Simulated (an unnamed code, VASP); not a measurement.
## CrTe in two plane-wave programs

Wanted: the spread between two codes on one cell, functional and k mesh. The cell comes out of the VASP series on this material, whose earlier steps may have relaxed, scaled or displaced it; both programs get it as it stands.

Main program and level: unnamed code; plane waves, with VASP 6.6.1 beside it; relaxation of cell and atoms at PBE and relaxation of cell and atoms at PBEsol.

In doubt: warnings of the run leave room for a lower electronic state, so energies may not be the lowest and differences between runs may mislead.

## Step 1: Set-up

The structure is hexagonal, space group P6_3/mmc (No. 194). The conventional cell has a = 4.123 Å, b = 4.123 Å, c = 6.306 Å, α = 90.00°, β = 90.00°, γ = 120.00°. Nearest to Te lie 6 Cr at 2.86 Å. Nearest to Cr lie 6 Te at 2.86 Å and 2 Cr at 3.15 Å. Farther neighbours and most contacts between anions are not listed.

## Step 2: unnamed code: relaxation of cell and atoms, PBE

The unnamed code runs on its default PAW (the set named soft_2) files.

The relaxed volume is the usual yardstick between codes: its relative difference is about their pressure difference at one cell divided by the bulk modulus.

Contents of input.yaml:

```yaml
crystal:
  lattice:
    - [4.1232469299, 0.0, 0.0]
    - [-2.061623465, 3.5708365873, 0.0]
    - [0.0, 0.0, 6.3062826452]
  atoms:
    - { symbol: Te, position: [0.6666666667, 0.3333333333, 0.75] }
    - { symbol: Te, position: [0.3333333333, 0.6666666667, 0.25] }
    - { symbol: Cr, position: [0.0, 0.0, 0.5], spin: 3.0 }
    - { symbol: Cr, position: [0.0, 0.0, 0.0], spin: 3.0 }
hamiltonian:
  xc: pbe
  pseudopotentials: { kind: paw }
magnetization:
  spin_polarized: true
kpoints:
  mp_grid: { grid: [10, 10, 6] }
scf:
  occupations: { method: gaussian, width: 0.05 }
relax:
  f_tol: 0.01
  max_steps: 60
  cell: { stress_tol: 0.05 }
output:
  forces: true
  stress: true
```

Run with:

```
$ dft run input.yaml --threads 4 --pin off --max-ram 9216MiB --backend cpu --events-out ev --progress --plain --runs-dir out
```

Numbers of over 12 decimals in the logs are rounded to 6 here.

Output:

```text
Engine: dft, aarch64-unknown-linux-gnu
Pseudopotentials: kind: paw
Pseudopotential: Te, paw, valence charge 16, recommended cutoff 420 eV (normal), Te.paw
Pseudopotential: Cr, paw, valence charge 14, recommended cutoff 420 eV (normal), Cr.paw
Functional definition: PBE
  parameter kappa = 0.804
  parameter beta = 0.066725
  exchange = pbe_x(kappa = kappa, mu = beta*pi^2/3)
  correlation = pbe_c(beta = beta)
Crystal: 4 atoms, lattice volume = 92.850 Å³
Basis set: ecut = 420 eV, 1785 PW (Γ), exchange–correlation on 60×60×90 points (8 copies of the dense FFT grid, shifted against one another)
Bands: 40, of which v1, the nominal top of the filled ones, is band 30 counted from 1 (29 counted from 0)
Symmetry: 24 space group operations
Space group: P63/mmc (ITA 194), of the structure as read, at distance tolerance 4.5e-5 Å
Magnetic group: BNS 194.263 (UNI 1493), of the structure as read, at distance tolerance 4.5e-5 Å
k-points: 56 of 600
Non-local potential: Te, projectors of the file, l = 0: 2, l = 1: 2, l = 2: 2, l = 3: 2
Non-local potential: Cr, projectors of the file, l = 0: 3, l = 1: 2, l = 2: 3, l = 3: 1
PAW form: soft (Blöchl's): semilocal exchange-correlation on the pseudo side does not see the compensation charge
PAW one-centre angular grid: Te, 590 points (default); XC on 64 Gauss nodes
PAW one-centre angular grid: Cr, 590 points (default); XC on 64 Gauss nodes
Initial density: superposition of atomic densities (chi_scale 0.1, normalization cell)
Starting moments: Σ|m| = 6 μB on 2 of 4 sites
Initial wavefunctions: pseudopotential atomic-orbital guess
Functional: x = pbe(κ = 0.804, μ = 0.219515), c = pbe(β = 0.066725)
SCF iter   1: F=—  HF=-20715.615548 eV  |F-HF|=—  |Δ(HF+E_count)|=         —  Δρ=4.43e-2 (↑2.81e-2 ↓4.43e-2)  dr2=4.95e0  dr2_m=1.65e-1  M=6.297 μB ∫|m|=6.471 μB  β_m=0.30  ethr=3.10e-3  ⟨swp⟩=6.6  Hψ=17418  notcnv=0
Mixer restart at iter 1: flushing history
preconditioner: auto → Kerker (q_TF=auto, 2.537 Å⁻¹)  [metal: Δε(μ)=0.001 eV  Ē_g=7.036 eV  σ=0.050 eV  W_gap=0.02  n_scr=22 (ndim 8)  ℏωp=18.9 eV  f_vac=0.000  D(μ)=4.10/eV (n_scr^D=34)]
spin=Collinear: Kerker preconditioning applied to the charge; magnetization (m = ρ↑ − ρ↓) channel mixes plain (no charge-response kernel on spin).
SCF iter   2: F=—  HF=-20715.161745 eV  |F-HF|=—  |Δ(HF+E_count)|=   4.54e-1  Δρ=3.24e-2 (↑1.44e-2 ↓3.24e-2)  dr2=1.19e0  dr2_m=3.18e-1  M=6.543 μB ∫|m|=6.762 μB  β_m=0.45  ethr=3.10e-3  ⟨swp⟩=2.5  Hψ=6886  notcnv=0  defer=282
SCF iter   3: F=—  HF=-20715.140002 eV  |F-HF|=—  |Δ(HF+E_count)|=   2.17e-2  Δρ=1.85e-2 (↑1.85e-2 ↓1.79e-2)  dr2=1.04e-1  dr2_m=2.52e-1  M=6.862 μB ∫|m|=7.183 μB  β_m=0.55  ethr=1.99e-3  ⟨swp⟩=2.0  Hψ=5836  notcnv=0  defer=282
SCF iter   4: F=—  HF=-20715.495811 eV  |F-HF|=—  |Δ(HF+E_count)|=         —  Δρ=2.40e-2 (↑2.40e-2 ↓1.54e-2)  dr2=7.73e-2  dr2_m=3.20e-1  M=7.700 μB ∫|m|=8.151 μB  β_m=0.72  ethr=1.73e-4  ⟨swp⟩=2.1  Hψ=8196  notcnv=0  defer=279
Mixer restart at iter 4: flushing history
SCF iter   5: F=—  HF=-20715.457919 eV  |F-HF|=—  |Δ(HF+E_count)|=   3.79e-2  Δρ=5.21e-3 (↑2.78e-3 ↓5.21e-3)  dr2=1.03e-2  dr2_m=1.15e-2  M=7.704 μB ∫|m|=8.160 μB  β_m=0.78  ethr=1.29e-4  ⟨swp⟩=2.5  Hψ=9053  notcnv=0  defer=279
SCF iter   6: F=—  HF=-20715.464301 eV  |F-HF|=—  |Δ(HF+E_count)|=   6.38e-3  Δρ=6.04e-3 (↑6.04e-3 ↓2.30e-3)  dr2=1.57e-2  dr2_m=1.31e-2  M=7.807 μB ∫|m|=8.291 μB  β_m=0.72  ethr=1.72e-5  ⟨swp⟩=2.0  Hψ=8772  notcnv=0  defer=279
SCF iter   7: F=—  HF=-20715.458774 eV  |F-HF|=—  |Δ(HF+E_count)|=   5.53e-3  Δρ=5.18e-4 (↑3.70e-4 ↓5.18e-4)  dr2=9.06e-4  dr2_m=3.24e-5  M=7.801 μB ∫|m|=8.283 μB  β_m=0.86  ethr=1.72e-5  ⟨swp⟩=2.2  Hψ=9032  notcnv=0  defer=269
SCF iter   8: F=—  HF=-20715.459016 eV  |F-HF|=—  |Δ(HF+E_count)|=   2.42e-4  Δρ=1.16e-4 (↑1.16e-4 ↓9.41e-5)  dr2=3.24e-5  dr2_m=4.41e-6  M=7.812 μB ∫|m|=8.300 μB  β_m=0.93  ethr=1.51e-6  ⟨swp⟩=2.0  Hψ=5835  notcnv=0  defer=269
SCF iter   9: F=—  HF=-20715.459069 eV  |F-HF|=—  |Δ(HF+E_count)|=   5.34e-5  Δρ=1.32e-4 (↑1.32e-4 ↓5.50e-5)  dr2=3.77e-5  dr2_m=1.67e-6  M=7.811 μB ∫|m|=8.300 μB  β_m=0.93  ethr=5.40e-8  ⟨swp⟩=2.0  Hψ=6789  notcnv=0  defer=269
SCF iter  10: F=—  HF=-20715.459078 eV  |F-HF|=—  |Δ(HF+E_count)|=   8.51e-6  Δρ=3.18e-5 (↑1.70e-5 ↓3.18e-5)  dr2=3.97e-6  dr2_m=1.22e-7  M=7.810 μB ∫|m|=8.299 μB  β_m=0.96  ethr=5.40e-8  ⟨swp⟩=1.8  Hψ=5291  notcnv=0  defer=269
SCF iter  11: F=—  HF=-20715.459079 eV  |F-HF|=—  |Δ(HF+E_count)|=   7.50e-7  Δρ=8.41e-6 (↑6.93e-6 ↓8.41e-6)  dr2=3.36e-7  dr2_m=3.44e-9  M=7.810 μB ∫|m|=8.298 μB  β_m=0.98  ethr=6.62e-9  ⟨swp⟩=2.0  Hψ=5617  notcnv=0  defer=269
SCF iter  12: F=—  HF=-20715.459079 eV  |F-HF|=—  |Δ(HF+E_count)|=   2.56e-7  Δρ=5.01e-6 (↑5.01e-6 ↓2.43e-6)  dr2=5.24e-8  dr2_m=2.61e-9  M=7.810 μB ∫|m|=8.298 μB  β_m=0.94  ethr=5.59e-10  ⟨swp⟩=2.1  Hψ=6037  notcnv=0  defer=269
SCF iter  13: F=-20715.459079 eV  HF=-20715.459079 eV  |F-HF|=3.66e-8  |Δ(HF+E_count)|=   1.79e-8  Δρ=3.91e-6 (↑3.91e-6 ↓1.70e-6)  dr2=4.25e-8  dr2_m=1.28e-9  M=7.810 μB ∫|m|=8.298 μB  ethr=8.73e-11  ⟨swp⟩=2.1  Hψ=12898  notcnv=0
SCF 1 converged in 13 iterations: F = -20715.459079 eV  dr2 = 4.25e-8
  greatest PAW one-centre occupation: 1.000 electrons in one spin orbital (limit 2), on the Cr atom at site 3 (counted from 0), in its partial waves of l = 0
relax step   1: F+E_penalty+E_count = -20715.45907900 eV  Δ(F+E_penalty+E_count) = +0.000e0 eV  max|allowed force component| = 6.939e-18 eV/Å  Δτ_max = 0.0000 Å  P = +0.276 GPa  Ω = 92.850 Å³  (13 SCF iters, dr2 threshold 1.00e-7 eV, accepted)
[...]
relax step   2: F+E_penalty+E_count = -20715.45932678 eV  Δ(F+E_penalty+E_count) = -2.478e-4 eV  max|allowed force component| = 1.272e-17 eV/Å  Δτ_max = 0.0000 Å  P = -0.096 GPa  Ω = 93.566 Å³  energy of the carried Pulay correction = -1.514e-4 eV  (7 SCF iters, dr2 threshold 2.12e-7 eV, accepted)
[...]
relax step   3: F+E_penalty+E_count = -20715.45943167 eV  Δ(F+E_penalty+E_count) = -1.049e-4 eV  max|allowed force component| = 3.469e-18 eV/Å  Δτ_max = 0.0000 Å  P = +0.001 GPa  Ω = 93.388 Å³  energy of the carried Pulay correction = -1.132e-4 eV  (6 SCF iters, dr2 threshold 3.51e-8 eV, accepted)
[...]
relax step   4: F+E_penalty+E_count = -20715.45955626 eV  Δ(F+E_penalty+E_count) = -1.246e-4 eV  max|allowed force component| = 2.458e-18 eV/Å  Δτ_max = 0.0000 Å  P = +0.001 GPa  Ω = 93.388 Å³  stress off target by 3.95e-3 GPa  SCF on the basis re-selected at this cell (its energy is not comparable with the rows above)  (7 SCF iters)
basis re-selected at this cell: Δ(F+E_penalty+E_count) = -1.246e-4 eV, ΔP = +0.001 GPa vs the last step (what re-selecting the basis moved, of the pressure what is left beyond the Pulay correction that the steps carried, after the strain that the cell walked since its last selection, with what the two solves' SCF thresholds leave and, on support functions, any second-order correction that the steps lacked; it is no m [...]
WARN: an SCF from antiferromagnetic starting moments (0.00, 0.00, -3.67, 3.67 Bohr magnetons, atom by atom) was not made, by what the run has read of turns of its moments that order reads lower: the deck asks for what bars it, or types moments that do (magnetization.spin_polarized, in the input reference, names some of the keys), or the run goes by scf.lower_state_search: light, the default, which as a rule tries one only behind a close that has lost an order of both signs, or on which an open d or half-filled 4f shell of a PAW file has lost a moment that was set nearer to Hund's than to what is left; [rest of the remark cut]
SCF converged after 7 iterations
Magnetization: 7.8359 μB (33.9180 up, 26.0820 down)
Absolute magnetization: 8.3399 μB (∫|ρ↑−ρ↓|, with the PAW one-centre terms)
Spin contamination: 0.1794 ħ² per cell (⟨S²⟩ above its minimum at these occupations)
Per-site moments (μB) at R_I (Å): [(-0.098830, 1.180072), (-0.098830, 1.180072), (3.672186, 1.180072), (3.672186, 1.180072)]
Free energy (F): -20715.459556 eV
Harris-Foulkes:  -20715.459556 eV  (|F-HF|=7.28e-12)
Internal energy: -20715.457558 eV  (E = F + TS)
E sigma→0 (E₀):  -20715.458557 eV
Entropy (-TS):   -0.001998 eV (-0.499 meV/atom)
Fermi energy:    11.846926 eV
--- Per-component energies (eV) ---
  E_band       = -934.255004
  E_kinetic    = 1046.321765
  E_local      = -5587.037445  (includes V_loc(G=0)·N_el)
  E_nonlocal   = -447.959801
  E_hartree    = 2935.598940
  E_xc         = -524.363704
  E_vxc        = -559.802870  (∫ρ·V_xc dr)
  E_paw        = -11727.207644  (= ΣΔE_a)
  E_vpaw       = -1256.974808  (= ΣTr[D̂ρ^β])
  E_aug_tail   = 0.000407  (compensation charges beyond the density's cutoff)
  E_ewald      = -6410.810076
  E_smearing   = -0.001998  (= −TS)
  E_closure    = 0.000000  (closes the sum)
  Σ components = -20715.459556   (vs F -20715.459556, Δ=0.00e0)
--- Forces (eV/Å), atoms counted from 1 ---
  atom   1  Te    -0.00000000    -0.00000000    -0.00000000
  atom   2  Te     0.00000000     0.00000000     0.00000000
  atom   3  Cr    -0.00000000    -0.00000000     0.00000000
  atom   4  Cr    -0.00000000     0.00000000    -0.00000000
  max |Σ_I F_I| component: 1.73e-18 eV/Å
--- Stress (GPa, compression-positive) ---
        0.000077       0.000000      -0.000000
       -0.000000       0.000077      -0.000000
       -0.000000      -0.000000       0.003952
  P = ⅓ Tr σ = 0.0014 GPa (0.014 kbar)
--- Relaxed structure (3 steps of the walk, 3 accepted, 1 SCFs on fresh bases) ---
  F+E_penalty+E_count = -20715.45955626 eV   max|allowed force component| = 2.458e-18 eV/Å   (the final SCF, on the basis selected at the relaxed cell)
  cell:  # Å, volume = 93.3877 Å³
    - [4.131187, 2.8923086352728547e-11, 0]
    - [-2.065594, 3.577713, 2.545216717947053e-19]
    - [0, 4.4949847533368455e-19, 6.318430]
  atoms:
    - { symbol: Te, position: [0.666667, 0.333333, 0.75] }
    - { symbol: Te, position: [0.333333, 0.666667, 0.250000] }
    - { symbol: Cr, position: [0, 0, 0.500000] }
    - { symbol: Cr, position: [0, 0, 0] }
```

Wall time 25 s (4 threads of Arm Neoverse V1, shared host); peak memory 0.65 GiB; 93 s of CPU time.

(Part 1 of 3 ends here.)

[Lines on the potential files, build, host, timing and source positions are cut from VASP's logs without a mark.]

[Logs are printed without paths, hosts, clocks, repeated set-up lines and the standing remarks that a program may print on its own settings, such as how far it seeks lower states.]

[Hosts, paths, dates, database ids (printed as entryN), source tags and the programs' standing remarks are cut or masked in the printed files.]
